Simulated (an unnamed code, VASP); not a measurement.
**BN in two plane-wave programs**

Wanted: the spread between two codes on one cell, functional and k mesh. The cell is taken from a series of runs on this material, whose earlier steps may have relaxed, scaled, displaced or heated it; both programs get it as it stands.

Main program and level: unnamed code; plane waves, with VASP 6.6.1 beside it; PBE.

### Step 1. The starting structure

The structure is cubic, space group F-43m (No. 216). The conventional cell has a = 3.525 Å, b = 3.525 Å, c = 3.525 Å, α = 90.00°, β = 90.00°, γ = 90.00°. B has 4 N at 1.53 Å nearest. N has 4 B at 1.53 Å nearest. Farther neighbours and most contacts between anions are not listed.

### Step 2. VASP: single point, PBE, pair 1

With cell and atoms fixed, the geometry can't cause a difference; cores, projectors, grids and the points listed under the comparison can.

Lines of VASP's logs that name or quote its potential files are left out.

INCAR

```
SYSTEM = BN
PREC = Accurate
ENCUT = 600
EDIFF = 1E-06
NELM = 120
ISMEAR = 0
SIGMA = 0.01
LREAL = .FALSE.
ALGO = Normal
GGA = PE
NBANDS = 10
LORBIT = 11
LWAVE = .FALSE.
LCHARG = .FALSE.
ISIF = 2
LASPH = .TRUE.
GGA_COMPAT = .FALSE.
EFERMI = MIDGAP
```

POSCAR

```
BN
1.0
    0.0000000000      1.7623726100      1.7623726100
    1.7623726100      0.0000000000      1.7623726100
    1.7623726100      1.7623726100      0.0000000000
B N
1 1
Direct
    0.0000000000      0.0000000000      0.0000000000
    0.2500000000      0.2500000000      0.2500000000
```

KPOINTS

```
Automatic mesh
0
Gamma
12 12 12
0 0 0
```

Potentials, in the order of the species: B and N (PBE family, release 64).

Launch:

```
$ mpirun -np 1 vasp_std
```

Numbers of over 12 decimals in the logs are rounded to 6 here.

Output:

```text
[banner, memory and clock lines left out]
running    1 mpi-ranks, on    1 nodes
 distrk:  each k-point on    1 cores,    1 groups
 distr:  one band on    1 cores,    1 groups

 POSCAR found type information on POSCAR B N
 POSCAR found :  2 types and       2 ions
 LDA part: xc-table for (Slater+PW92), standard interpolation
 POSCAR, INCAR and KPOINTS ok, starting setup
 FFT: planning ... GRIDC
 FFT: planning ... GRID_SOFT
 FFT: planning ... GRID
 WAVECAR not read
 entering main loop
       N       E                     dE             d eps       ncg     rms          rms(c)
DAV:   1     0.148862113508E+02    0.14886E+02   -0.56088E+03  1464   0.899E+02
DAV:   2    -0.178273571188E+02   -0.32714E+02   -0.32015E+02  1676   0.200E+02
DAV:   3    -0.184419585787E+02   -0.61460E+00   -0.61259E+00  1678   0.234E+01
DAV:   4    -0.184427910265E+02   -0.83245E-03   -0.83243E-03  1600   0.903E-01
DAV:   5    -0.184427917796E+02   -0.75319E-06   -0.75318E-06  1670   0.285E-02    0.714E+00
DAV:   6    -0.174644941023E+02    0.97830E+00   -0.29389E+00  1720   0.118E+01    0.354E+00
DAV:   7    -0.173653182098E+02    0.99176E-01   -0.13953E-01  1616   0.327E+00    0.200E+00
DAV:   8    -0.173488656616E+02    0.16453E-01   -0.41230E-02  1618   0.162E+00    0.241E-01
DAV:   9    -0.173491269237E+02   -0.26126E-03   -0.74863E-04  1556   0.277E-01    0.851E-02
DAV:  10    -0.173491957406E+02   -0.68817E-04   -0.10366E-04  1612   0.977E-02    0.159E-02
DAV:  11    -0.173492000144E+02   -0.42738E-05   -0.69201E-06  1698   0.238E-02    0.926E-03
DAV:  12    -0.173492000363E+02   -0.21924E-07   -0.12286E-06   956   0.892E-03
   1 F= -.17349200E+02 E0= -.17349200E+02  d E =0.000000E+00
```

OUTCAR, selected parts (step 2):

```text
ion  position               nearest neighbor table
   1  0.000  0.000  0.000-   2 1.53   2 1.53   2 1.53   2 1.53
   2  0.250  0.250  0.250-   1 1.53   1 1.53   1 1.53   1 1.53

  LATTYP: Found a face centered cubic cell.
 ALAT       =     3.5247452200

 Subroutine GETGRP returns: Found 24 space group operations
 (whereof 24 operations were pure point group operations)

The static configuration has the point symmetry T_d .

 Found     72 irreducible k-points:

   k-points           NKPTS =     72   k-points in BZ     NKDIM =     72   number of bands    NBANDS=     10

   dimension x,y,z NGX =    20 NGY =   20 NGZ =   20
   dimension x,y,z NGXF=    40 NGYF=   40 NGZF=   40

   ENCUT  =  600.0 eV  44.10 Ry    6.64 a.u.   4.98  4.98  4.98*2*pi/ulx,y,z

   NELECT =       8.0000    total number of electrons

 k-points in reciprocal lattice and weights: Automatic mesh
   0.00000000  0.00000000  0.00000000       0.001
   0.08333333  0.00000000  0.00000000       0.005
   0.16666667  0.00000000  0.00000000       0.005
   0.25000000  0.00000000  0.00000000       0.005
   0.33333333  0.00000000  0.00000000       0.005
   0.41666667  0.00000000  0.00000000       0.005
   0.50000000  0.00000000  0.00000000       0.002
   0.08333333  0.08333333  0.00000000       0.003
   0.16666667  0.08333333  0.00000000       0.014
[...]
-0.33333333  0.50000000  0.16666667       0.007
  -0.25000000  0.50000000  0.25000000       0.003

 average (electrostatic) potential at core
       1 -23.4131       2 -59.4853

 E-fermi :  10.6344

 k-point     1 :       0.0000    0.0000    0.0000
  band No.  band energies     occupation
      1     -12.7535      2.00000
      2       8.3666      2.00000
      3       8.3666      2.00000
      4       8.3666      2.00000
      5      17.5483      0.00000
      6      17.5483      0.00000
      7      17.5483      0.00000
      8      19.9786      0.00000
      9      34.5741      0.00000
    ...

 k-point     2 :       0.0833    0.0000    0.0000
  band No.  band energies     occupation
      1     -12.5741      2.00000
      2       7.4055      2.00000
      3       8.1698      2.00000
      4       8.1698      2.00000
      5      17.8467      0.00000
      6      17.8467      0.00000
      7      17.8583      0.00000
      8      20.4899      0.00000
      9      34.1665      0.00000
    ...

 k-point     3 :       0.1667    0.0000    0.0000
  band No.  band energies     occupation
      1     -12.0416      2.00000
      2       5.1891      2.00000
      3       7.6936      2.00000
      4       7.6936      2.00000
      5      18.3598      0.00000
      6      18.5340      0.00000
      7      18.5340      0.00000
      8      21.7271      0.00000
      9      33.0871      0.00000
    ...

  Total        2.4979372      2.4979372      2.4979372     -0.0000000      0.0000000      0.0000000
  in kB      365.5686138    365.5686138    365.5686138     -0.0000000      0.0000000      0.0000000
  external PRESSURE =     365.5686138 kB  Pullay stress =       0.0000000 kB

  energy-cutoff  :      600.00
  volume of cell :       10.95
      direct lattice vectors                 reciprocal lattice vectors
     0.000000000  1.762372610  1.762372610    -0.283708449  0.283708449  0.283708449
     1.762372610  0.000000000  1.762372610     0.283708449 -0.283708449  0.283708449
     1.762372610  1.762372610  0.000000000     0.283708449  0.283708449 -0.283708449

 POSITION                                       TOTAL-FORCE (eV/Angst)
 -----------------------------------------------------------------------------------
      0.00000      0.00000      0.00000        -0.000000     -0.000000     -0.000000
      0.88119      0.88119      0.88119         0.000000      0.000000      0.000000
 -----------------------------------------------------------------------------------
    total drift:                                0.000000      0.000000      0.000000

  FREE ENERGIE OF THE ION-ELECTRON SYSTEM (eV)
  ---------------------------------------------------
  free  energy   TOTEN  =       -17.3492000363 eV

  energy  without entropy=      -17.3492000363  energy(sigma->0) =      -17.34920004

 total charge
# of ion       s       p       d       tot
------------------------------------------
    1        0.706   1.469   0.000   2.175
    2        1.220   2.828   0.000   4.048
--------------------------------------------------
tot          1.926   4.297   0.000   6.223

[... 3 further parts left out ...]
```

The run ends at a pressure of 36.56 GPa.

### Step 3. The unnamed code: single point, PBE, pair 1

The unnamed code runs on its PAW soft_1 files.

The same cell, functional and mesh now go to the unnamed code, which takes its cutoff from its data sets.

input.yaml

```yaml
crystal:
  lattice:
    - [0.0, 1.76237261, 1.76237261]
    - [1.76237261, 0.0, 1.76237261]
    - [1.76237261, 1.76237261, 0.0]
  atoms:
    - { symbol: B, position: [0.0, 0.0, 0.0] }
    - { symbol: "N", position: [0.25, 0.25, 0.25] }
kpoints:
  mp_grid: { grid: [12, 12, 12] }
hamiltonian:
  xc: pbe
  pseudopotentials: { kind: paw, paw: { folder: soft_1 } }
scf:
  occupations: { method: fixed }
output:
  forces: true
  stress: true
  eigenvalues: true
```

Launch:

```
$ dft run input.yaml --threads 4 --pin off --max-ram 10240MiB --backend cpu --events-out ev --progress --plain --runs-dir out
```

Output:

```text
Engine: dft, aarch64-unknown-linux-gnu
Pseudopotentials: kind: paw
Pseudopotential: B, paw, valence charge 3, recommended cutoff 420 eV (normal), soft_1/B.paw
Pseudopotential: N, paw, valence charge 5, recommended cutoff 420 eV (normal), soft_1/N.paw
Functional definition: PBE
  parameter kappa = 0.804
  parameter beta = 0.066725
  exchange = pbe_x(kappa = kappa, mu = beta*pi^2/3)
  correlation = pbe_c(beta = beta)
Crystal: 2 atoms, lattice volume = 10.948 Å³
Basis set: ecut = 420 eV, 181 PW (Γ), exchange–correlation on 36×36×36 points (8 copies of the dense FFT grid, shifted against one another)
Bands: 8, of which v1, the nominal top of the filled ones, is band 4 counted from 1 (3 counted from 0)
Symmetry: 24 space group operations
Space group: F-43m (ITA 216), of the structure as read, at distance tolerance 2.2e-5 Å
k-points: 72 of 1728 (time reversal used)
Non-local potential: B, projectors of the file, l = 0: 2, l = 1: 2, l = 2: 1
Non-local potential: N, projectors of the file, l = 0: 2, l = 1: 2, l = 2: 1
PAW form: soft (Blöchl's): semilocal exchange-correlation on the pseudo side does not see the compensation charge
PAW one-centre angular grid: B, 110 points (default); XC on 64 Gauss nodes
PAW one-centre angular grid: N, 110 points (default); XC on 64 Gauss nodes
Initial density: superposition of atomic densities (chi_scale 0.1, normalization cell, long waves kept (reshape's long-wave potential 0.00 eV rms))
Initial wavefunctions: pseudopotential atomic-orbital guess
Functional: x = pbe(κ = 0.804, μ = 0.219515), c = pbe(β = 0.066725)
SCF iter   1: F=—  HF=-542.954959 eV  |F-HF|=—  |Δ(HF+E_count)|=         —  Δρ=1.63e-1  dr2=2.27e0  ethr=3.10e-3  ⟨swp⟩=3.9  Hψ=3282  notcnv=0  defer=110
preconditioner: auto → none  [insulator: Δε(μ)=5.941 eV  Ē_g=21.467 eV  n_scr=0 (ndim 8)  ℏωp=31.7 eV  f_vac=0.000  ε∞_Penn≈3.2]
SCF iter   2: F=—  HF=-542.236331 eV  |F-HF|=—  |Δ(HF+E_count)|=   7.19e-1  Δρ=6.68e-2  dr2=2.64e-1  ethr=3.10e-3  ⟨swp⟩=2.0  Hψ=1693  notcnv=0  defer=19
SCF iter   3: F=—  HF=-542.182867 eV  |F-HF|=—  |Δ(HF+E_count)|=   5.35e-2  Δρ=2.40e-2  dr2=3.63e-2  ethr=3.10e-3  ⟨swp⟩=2.8  Hψ=889  notcnv=0  defer=118
SCF iter   4: F=—  HF=-542.179666 eV  |F-HF|=—  |Δ(HF+E_count)|=   3.20e-3  Δρ=3.06e-3  dr2=3.41e-4  ethr=4.53e-4  ⟨swp⟩=3.0  Hψ=1019  notcnv=0  defer=133
SCF iter   5: F=—  HF=-542.179816 eV  |F-HF|=—  |Δ(HF+E_count)|=   1.50e-4  Δρ=2.54e-4  dr2=3.18e-6  ethr=4.26e-6  ⟨swp⟩=3.0  Hψ=933  notcnv=0  defer=137
SCF iter   6: F=—  HF=-542.179816 eV  |F-HF|=—  |Δ(HF+E_count)|=   2.34e-7  Δρ=1.75e-5  dr2=7.84e-9  ethr=1.25e-9  ⟨swp⟩=4.9  Hψ=3484  notcnv=0
SCF iter   7: F=-542.179816 eV  HF=-542.179816 eV  |F-HF|=1.12e-10  |Δ(HF+E_count)|=   1.57e-8  Δρ=1.71e-6  dr2=2.58e-10  ethr=9.80e-11  ⟨swp⟩=1.2  Hψ=1740  notcnv=0
SCF 1 converged in 7 iterations: F = -542.179816 eV  dr2 = 2.58e-10
  greatest PAW one-centre occupation: 0.797 electrons in one spin orbital (limit 2), on the N atom at site 1 (counted from 0), in its partial waves of l = 0
SCF converged after 7 iterations
Free energy (F): -542.179816 eV
Harris-Foulkes:  -542.179816 eV  (|F-HF|=1.12e-10)
Internal energy: -542.179816 eV  (E = F + TS)
E sigma→0 (E₀):  -542.179816 eV
Fermi energy:    12.430559 eV
--- Per-component energies (eV) ---
  E_band       = 33.276712
  E_kinetic    = 188.268702
  E_local      = -151.003170  (includes V_loc(G=0)·N_el)
  E_nonlocal   = 42.541432
  E_hartree    = 47.077241
  E_xc         = -94.352736
  E_vxc        = -116.765159  (∫ρ·V_xc dr)
  E_paw        = -207.150815  (= ΣΔE_a)
  E_vpaw       = -23.920360  (= ΣTr[D̂ρ^β])
  E_aug_tail   = 0.000992  (compensation charges beyond the density's cutoff)
  E_ewald      = -367.561463
  E_smearing   = -0.000000  (= −TS)
  E_closure    = -0.000000  (closes the sum)
  Σ components = -542.179816   (vs F -542.179816, Δ=0.00e0)
--- Forces (eV/Å), atoms counted from 1 ---
  atom   1  B      0.00000000     0.00000000    -0.00000000
  atom   2  N     -0.00000000    -0.00000000    -0.00000000
  max |Σ_I F_I| component: 5.18e-16 eV/Å
--- Stress (GPa, compression-positive) ---
       36.032773      -0.000000      -0.000000
       -0.000000      36.032773       0.000000
       -0.000000       0.000000      36.032773
  P = ⅓ Tr σ = 36.0328 GPa (360.328 kbar)
--- Band table (eV; the first three rows and the last of 72) ---
  k-point 0: bands = ["-8.6912", "12.4306", "12.4306", "12.4306", "21.6189", "21.6189", "21.6189", "24.0094"]
  k-point 1: bands = ["-8.5117", "11.4685", "12.2334", "12.2334", "21.9165", "21.9165", "21.9249", "24.5254"]
  k-point 2: bands = ["-7.9785", "9.2527", "11.7567", "11.7567", "22.4193", "22.6031", "22.6031", "25.7724"]
  k-point 71: bands = ["-2.2578", "4.5073", "4.8754", "5.3747", "22.3625", "26.6551", "27.3952", "28.2990"]
```

Run time: 0.3 s. Hardware: 4 threads of Arm Neoverse V2, shared host; peak memory 0.24 GiB.

In the SCF lines HF is the Harris–Foulkes energy and dr2 the Hartree energy of the density residual, in eV; the loop may stop once dr2 is under the threshold and the program's other checks hold. Hψ counts applications of the Hamiltonian.

The run ends at a pressure of 36.03 GPa.

### Step 4. Side by side

Known differences besides the potentials themselves: fixed occupations in the unnamed code, narrow Gaussian smearing in VASP; the cutoff is 420 eV in the unnamed code and 600 eV in VASP. Total energies have different zeros and are not compared.

Compared:

| quantity | unnamed code | VASP | difference |
| --- | --- | --- | --- |
| pressure (GPa) | 36.03 | 36.56 | -0.52 |
| gap on the k mesh (eV) | 4.544 | 4.536 | +0.008 |

A gap on the mesh is an upper bound, since the band edges may lie between its points.

### Step 5. VASP: single point, PBE, pair 2

A single point takes one fixed geometry, so differences don't come from the geometry; what else differs is listed under the comparison. The cell compared in this pair holds 10.71 Å³, against 10.95 Å³ for the pair before.

INCAR is that of step 2.

POSCAR

```
BN
1.0
    0.0000000000      1.7495081177      1.7495081177
    1.7495081177      0.0000000000      1.7495081177
    1.7495081177      1.7495081177      0.0000000000
B N
1 1
Direct
    0.0000000000      0.0000000000      0.0000000000
    0.2500000000      0.2500000000      0.2500000000
```

KPOINTS is that of step 2.

Launch:

```
$ mpirun -np 1 vasp_std
```

Output:

```text
[... set-up lines as in an earlier step ...]
 entering main loop
       N       E                     dE             d eps       ncg     rms          rms(c)
DAV:   1     0.162187973513E+02    0.16219E+02   -0.57536E+03  1472   0.903E+02
DAV:   2    -0.178683518475E+02   -0.34087E+02   -0.32906E+02  1790   0.207E+02
DAV:   3    -0.184193492772E+02   -0.55100E+00   -0.55009E+00  1692   0.229E+01
DAV:   4    -0.184200315506E+02   -0.68227E-03   -0.68225E-03  1612   0.859E-01
[...]
DAV:  10    -0.172856802759E+02   -0.65802E-04   -0.99949E-05  1610   0.956E-02    0.162E-02
DAV:  11    -0.172856843688E+02   -0.40929E-05   -0.63323E-06  1714   0.231E-02    0.909E-03
DAV:  12    -0.172856844034E+02   -0.34597E-07   -0.11094E-06   932   0.856E-03
   1 F= -.17285684E+02 E0= -.17285684E+02  d E =0.000000E+00
```

From OUTCAR (step 5):

```text
  Total        3.2099012      3.2099012      3.2099012     -0.0000000     -0.0000000     -0.0000000
  in kB      480.2024456    480.2024456    480.2024456     -0.0000000     -0.0000000     -0.0000000
  external PRESSURE =     480.2024456 kB  Pullay stress =       0.0000000 kB

 POSITION                                       TOTAL-FORCE (eV/Angst)
 -----------------------------------------------------------------------------------
      0.00000      0.00000      0.00000        -0.000000     -0.000000     -0.000000
      0.87475      0.87475      0.87475         0.000000      0.000000      0.000000
 -----------------------------------------------------------------------------------
    total drift:                                0.000000      0.000000      0.000000

  FREE ENERGIE OF THE ION-ELECTRON SYSTEM (eV)
  ---------------------------------------------------
  free  energy   TOTEN  =       -17.2856844034 eV

  energy  without entropy=      -17.2856844034  energy(sigma->0) =      -17.28568440

[... 1 part as in an earlier step ...]

[... 2 further parts left out ...]
[key lines of the parts left out:]
E-fermi :  10.9352
```

The run ends at a pressure of 48.02 GPa.

(Continued in part 2 of 2.)

[Lines on the potential files, build, host, timing and source positions are cut from VASP's logs without a mark.]

[Logs are printed without paths, hosts, clocks, repeated set-up lines and the standing remarks that a program may print on its own settings, such as how far it seeks lower states.]

[Hosts, paths, dates, database ids (printed as entryN), source tags and the programs' standing remarks are cut or masked in the printed files.]

[VASP runs that did not converge can be left out without a line of their own.]
